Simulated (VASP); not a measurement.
# Calcium with PBEsol: from relaxation to properties, part 3 of 3

Wanted: the relaxed cell of Calcium and its properties. The start is a cell from a database of measured crystal structures.

VASP 6.6.1; PBEsol; plane waves and PAW (Ca_sv).

Still holding for the runs below: The k-mesh is coarse for a metal.

So far. Step 5 (Bands along the symmetry lines (PBEsol)): Of the bands kept, 2 cross the Fermi level on this path. The relaxed cell has a = 5.450 Å (conventional setting).

**6. Total and projected DOS (PBEsol)**

Here the states are counted by energy and projected on the atoms. The mesh is finer than in the run before.

Contents of INCAR:

```
SYSTEM = Ca
PREC = Accurate
ENCUT = 400
EDIFF = 1E-06
NELM = 100
ISMEAR = -5
SIGMA = 0.2
LREAL = .FALSE.
ALGO = Normal
GGA = PS
NBANDS = 16
LORBIT = 11
LWAVE = .FALSE.
LCHARG = .FALSE.
KPAR = 2
NEDOS = 2001
```

Contents of POSCAR:

```
Ca
1.0
    0.0000000000      2.7249356906      2.7249356906
    2.7249356906      0.0000000000      2.7249356906
    2.7249356906      2.7249356906      0.0000000000
Ca
1
Direct
    0.0000000000      0.0000000000      0.0000000000
```

Contents of KPOINTS:

```
Automatic mesh
0
Gamma
9 9 9
0 0 0
```

Potentials, in the order of the species: Ca_sv (PBE family, release 64).

Run with:

```sh
$ mpirun -np 2 vasp_std
```

The program printed:

```text
[... set-up lines as in an earlier step ...]
 entering main loop
       N       E                     dE             d eps       ncg     rms          rms(c)
DAV:   1     0.664334001790E+02    0.66433E+02   -0.42193E+03  1120   0.470E+02
DAV:   2    -0.600446124931E+00   -0.67034E+02   -0.65631E+02  1352   0.156E+02
DAV:   4    -0.213897579646E+01   -0.22376E-01   -0.22506E-01  1376   0.244E+00
DAV:   5    -0.213933601314E+01   -0.36022E-03   -0.36466E-03  1480   0.239E-01    0.226E+00
DAV:   6    -0.213181565446E+01    0.75204E-02   -0.66733E-03  1272   0.700E-01    0.136E+00
DAV:   7    -0.212972009029E+01    0.20956E-02   -0.13526E-02  1224   0.965E-01    0.970E-02
DAV:   8    -0.212921509566E+01    0.50499E-03   -0.66927E-04  1400   0.208E-01    0.160E-02
DAV:   9    -0.212920160338E+01    0.13492E-04   -0.61258E-05  1576   0.442E-02    0.650E-03
DAV:  10    -0.212921002602E+01   -0.84226E-05   -0.27451E-06  1248   0.130E-02    0.583E-04
DAV:  11    -0.212920943112E+01    0.59490E-06   -0.15040E-07   680   0.340E-03
   1 F= -.21292094E+01 E0= -.21292094E+01  d E =0.000000E+00
 -----------------------------------------------------------------------------
|                                                                             |
|           W    W    AA    RRRRR   N    N  II  N    N   GGGG   !!!           |
|           W    W   A  A   R    R  NN   N  II  NN   N  G    G  !!!           |
|           W    W  A    A  R    R  N N  N  II  N N  N  G       !!!           |
|           W WW W  AAAAAA  RRRRR   N  N N  II  N  N N  G  GGG   !            |
|           WW  WW  A    A  R   R   N   NN  II  N   NN  G    G                |
|           W    W  A    A  R    R  N    N  II  N    N   GGGG   !!!           |
|                                                                             |
|     Tetrahedron method does not include variations of the Fermi             |
|     occupations, so forces and stress will be inaccurate. We suggest        |
|     using a different smearing scheme ISMEAR = 1 or 2 for metals in         |
|     relaxations.                                                            |
|                                                                             |
 -----------------------------------------------------------------------------
```

Wall time 6.2 s (2 MPI ranks of Intel Xeon Platinum 8488C (Sapphire Rapids), shared host); peak memory 0.28 GiB.

Parts of OUTCAR (step 6):

```text
   k-points           NKPTS =     35   k-points in BZ     NKDIM =     35   number of bands    NBANDS=     16

   NELECT =      10.0000    total number of electrons

 E-fermi :   2.0587

 k-point     1 :       0.0000    0.0000    0.0000
  band No.  band energies     occupation
      1     -39.6675      2.00000
      2     -20.6548      2.00000
      3     -20.6548      2.00000
      4     -20.6548      2.00000
      5      -2.0492      2.00000
      6       4.4494      0.00000
      7       4.4494      0.00000
      8       4.4494      0.00000
      9       5.5849      0.00000
     10       5.5849      0.00000
    ...

  Total       -0.0355751     -0.0355751     -0.0355751      0.0000000     -0.0000000     -0.0000000
  in kB       -1.4085051     -1.4085051     -1.4085051      0.0000000     -0.0000000     -0.0000000
  external PRESSURE =      -1.4085051 kB  Pullay stress =       0.0000000 kB

 POSITION                                       TOTAL-FORCE (eV/Angst)
 -----------------------------------------------------------------------------------
      0.00000      0.00000      0.00000        -0.000000     -0.000000     -0.000000
 -----------------------------------------------------------------------------------
    total drift:                               -0.000000     -0.000000     -0.000000

  FREE ENERGIE OF THE ION-ELECTRON SYSTEM (eV)
  ---------------------------------------------------
  free  energy   TOTEN  =        -2.1292094311 eV

  energy  without entropy=       -2.1292094311  energy(sigma->0) =       -2.12920943

[... 6 parts as in an earlier step ...]

[... 10 further parts left out ...]
```

With tetrahedra the forces and stress of a metal are not exact derivatives of the energy.

Numbers from this step:

```
SCF cycles             : 11
irreducible k-points   : 35
free energy (TOTEN)    : -2.129 eV
Fermi energy           : 2.059 eV
pressure               : -0.1409 GPa
DOS at the Fermi level : 1.211 states/eV/cell
```

The density of states has structure finer than the step of the table below, so its rows give means over 1 eV, whole bins alone (the curve runs from -12.0 to 6.59 eV). Peaks (eV: height): total 0.6: 3.09, 2.8: 3.35, 4.1: 4.20, 4.6: 2.88; Ca d 0.6: 1.02, 2.8: 2.00, 4.1: 3.29, 5.4: 1.08; Ca p 0.6: 0.0713, 1.0: 0.101, 4.6: 0.0442, 5.6: 0.0463; Ca s -0.8: 0.0466, 2.9: 0.0246, 4.6: 0.0963, 5.4: 0.171.

States under -12.0 eV and over 6.6 eV are left out. Table of density of states by energy, zero at the Fermi level; means over each step; values in states/eV/cell:

| energy (eV) | total | Ca d | Ca p | Ca s |
| --- | --- | --- | --- | --- |
| -5 | 0 | 0 | 0 | 0 |
| -4 | 0.0599 | 2.8e-5 | 5.2e-4 | 0.00618 |
| -3 | 0.256 | 0.00206 | 0.00523 | 0.0236 |
| -2 | 0.436 | 0.0151 | 0.0137 | 0.0326 |
| -1 | 0.772 | 0.0805 | 0.0250 | 0.0406 |
| 0 | 1.12 | 0.231 | 0.0421 | 0.0171 |
| 1 | 2.08 | 0.711 | 0.0570 | 0.00579 |
| 2 | 1.37 | 0.732 | 0.00764 | 0.00195 |
| 3 | 2.29 | 1.44 | 0.0141 | 0.00881 |
| 4 | 2.81 | 2.14 | 0.0137 | 0.00888 |
| 5 | 1.24 | 0.721 | 0.0236 | 0.0671 |
| 6 | 1.06 | 0.423 | 0.0406 | 0.0913 |

The finer mesh and the other smearing move the Fermi level by -0.04 eV from the 6×6×6 run, a small shift, which tests the Fermi level alone.

**7. Independent-particle dielectric function (PBEsol)**

LOPTICS sums transitions from filled to empty bands.

Contents of INCAR:

```
SYSTEM = Ca
PREC = Accurate
ENCUT = 400
EDIFF = 1E-06
NELM = 100
ISMEAR = 1
SIGMA = 0.2
LREAL = .FALSE.
ALGO = Normal
GGA = PS
NBANDS = 13
LORBIT = 11
LWAVE = .FALSE.
LCHARG = .FALSE.
KPAR = 2
LOPTICS = .TRUE.
NEDOS = 1500
CSHIFT = 0.1
```

POSCAR is that of step 6.

KPOINTS is that of step 6.

Run with:

```sh
$ mpirun -np 2 vasp_std
```

The program printed:

```text
[... set-up lines as in an earlier step ...]
 entering main loop
       N       E                     dE             d eps       ncg     rms          rms(c)
DAV:   1     0.602006776273E+02    0.60201E+02   -0.43535E+03   910   0.585E+02
DAV:   2    -0.810905137770E+00   -0.61012E+02   -0.59921E+02  1095   0.172E+02
DAV:   3    -0.211239789298E+01   -0.13015E+01   -0.12900E+01  1257   0.242E+01
DAV:   4    -0.214280734099E+01   -0.30409E-01   -0.30379E-01  1080   0.324E+00
DAV:   5    -0.214334954855E+01   -0.54221E-03   -0.54221E-03  1280   0.327E-01    0.227E+00
DAV:   6    -0.213574023125E+01    0.76093E-02   -0.67597E-03   965   0.837E-01    0.136E+00
DAV:   7    -0.213189893932E+01    0.38413E-02   -0.13334E-02  1015   0.116E+00    0.932E-02
DAV:   8    -0.213175165790E+01    0.14728E-03   -0.76005E-04  1040   0.233E-01    0.160E-02
DAV:   9    -0.213175369562E+01   -0.20377E-05   -0.74603E-05  1348   0.547E-02    0.768E-03
DAV:  10    -0.213175448360E+01   -0.78798E-06   -0.28322E-06  1000   0.171E-02
   1 F= -.21317545E+01 E0= -.21306268E+01  d E =-.338305E-02
 optical routines
 imaginary and real dielectric function
 recalculating local potential from charge density
 direction            1
 direction            2
 direction            3
```

It took 5.4 s on 2 MPI ranks; peak memory 0.3 GiB; 9.2 s of CPU time.

Parts of OUTCAR (step 7):

```text
   k-points           NKPTS =     35   k-points in BZ     NKDIM =     35   number of bands    NBANDS=     13

   NELECT =      10.0000    total number of electrons

 E-fermi :   2.0585

 k-point     1 :       0.0000    0.0000    0.0000
  band No.  band energies     occupation
      1     -39.6882      2.00000
      2     -20.6741      2.00000
      3     -20.6741      2.00000
      4     -20.6741      2.00000
      5      -2.0512      2.00000
      6       4.4381     -0.00000
      7       4.4381     -0.00000
      8       4.4381     -0.00000
      9       5.5724     -0.00000
     10       5.5724     -0.00000
    ...

  Total        0.0088154      0.0088154      0.0088154      0.0000000      0.0000000      0.0000000
  in kB        0.3490220      0.3490220      0.3490220      0.0000000      0.0000000      0.0000000
  external PRESSURE =       0.3490220 kB  Pullay stress =       0.0000000 kB

  FREE ENERGIE OF THE ION-ELECTRON SYSTEM (eV)
  ---------------------------------------------------
  free  energy   TOTEN  =        -2.1317544836 eV

  energy  without entropy=       -2.1283714380  energy(sigma->0) =       -2.13062680

 plasma frequency squared (from intraband transitions) (eV^2)
  --------------------------------------------------------------------------------------
      18.064       0.000       0.000
       0.000      18.064       0.000
       0.000       0.000      18.064

[... 8 parts as in an earlier step ...]

[... 9 further parts left out ...]
```

These are independent-particle spectra without excitons or local fields, and fine structure depends on the mesh and on CSHIFT. The intraband (Drude) part is not in this spectrum.

This step gave:

| Property | Result |
| --- | --- |
| SCF cycles | 10 |
| bands | 13 |
| free energy (TOTEN) | -2.132 eV |
| energy at zero smearing | -2.131 eV |
| Fermi energy | 2.058 eV |
| pressure | 0.03490 GPa |

The imaginary dielectric function, xx has structure finer than the step of the table below, so its rows give means over 1 eV, whole bins alone (the curve runs from 0 to 25.0 eV). Peaks (eV: height): 0.3: 56.2.

Table of imaginary dielectric function, xx by photon energy; means over each step:

| photon energy (eV) | imaginary dielectric function, xx |
| --- | --- |
| 1 | 19.7 |
| 2 | 6.03 |
| 3 | 2.35 |
| 4 | 1.57 |
| 5 | 3.45 |
| 6 | 1.69 |
| 7 | 0.472 |
| 8 | 0.293 |
| 9 | 0.184 |
| 10 | 0.143 |
| 11 | 0.0662 |
| 12 | 0.0392 |
| 13 | 0.0179 |
| 14 | 0.0111 |
| 15 | 0.00715 |
| 16 | 0.00639 |
| 17 | 0.00654 |
| 18 | 0.00727 |
| 19 | 0.00884 |
| 20 | 0.0120 |
| 21 | 0.0190 |
| 22 | 0.0447 |
| 23 | 0.649 |
| 24 | 1.29 |

Table of real dielectric function, xx by photon energy:

photon energy (eV), real dielectric function, xx and a bar from the least value:
```
        0       65.2 ##############################
        1       -1.3 ##
        2       -5.3 
        3       -0.7 ##
        4        1.4 ###
        5        0.3 ##
        6       -0.8 ##
        7       -0.2 ##
        8        0.2 ##
        9        0.4 ##
       10        0.6 ##
       11        0.7 ###
       12        0.8 ###
       13        0.9 ###
       14        1.0 ###
       15        1.1 ###
       16        1.1 ###
       17        1.2 ###
       18        1.3 ###
       19        1.3 ###
       20        1.4 ###
       21        1.6 ###
       22        1.9 ###
       23        2.5 ###
       24        1.7 ###
```

**8. Results**

* relaxed volume: 40.47 Å³/atom
* relaxed conventional cell a, b, c: 5.450, 5.450, 5.450 Å
* space group after relaxing, within 0.02 Å: Fm-3m (No. 225)
* band gap: none, a metal
* DOS at the Fermi level: 1.21 states/eV/cell

With PBEsol, Calcium relaxes to 40.47 Å³/atom in space group Fm-3m (held by the symmetry of the run) and comes out as a metal. Against the listed cell the volume lies -7.3 %. Bands along the symmetry lines (PBEsol): Of the bands kept, 2 cross the Fermi level on this path. The k-sampling is coarse for a metal, so the Fermi level, pressures and the shape of the cell carry errors. No search among competing phases was made. All values are for a static lattice at zero temperature.

[Lines on the potential files, build, host, timing and source positions are cut from VASP's logs without a mark.]

[Logs are printed without paths, hosts, clocks, repeated set-up lines and the standing remarks that a program may print on its own settings, such as how far it seeks lower states.]

[Hosts, paths, dates, database ids (printed as entryN), source tags and the programs' standing remarks are cut or masked in the printed files.]

[A measured line is paired with the nearest computed mode of its activity, which favours agreement.]

[In band tables of VASP the shares of atoms and orbitals are scaled to a sum of 1 inside the atoms' spheres.]
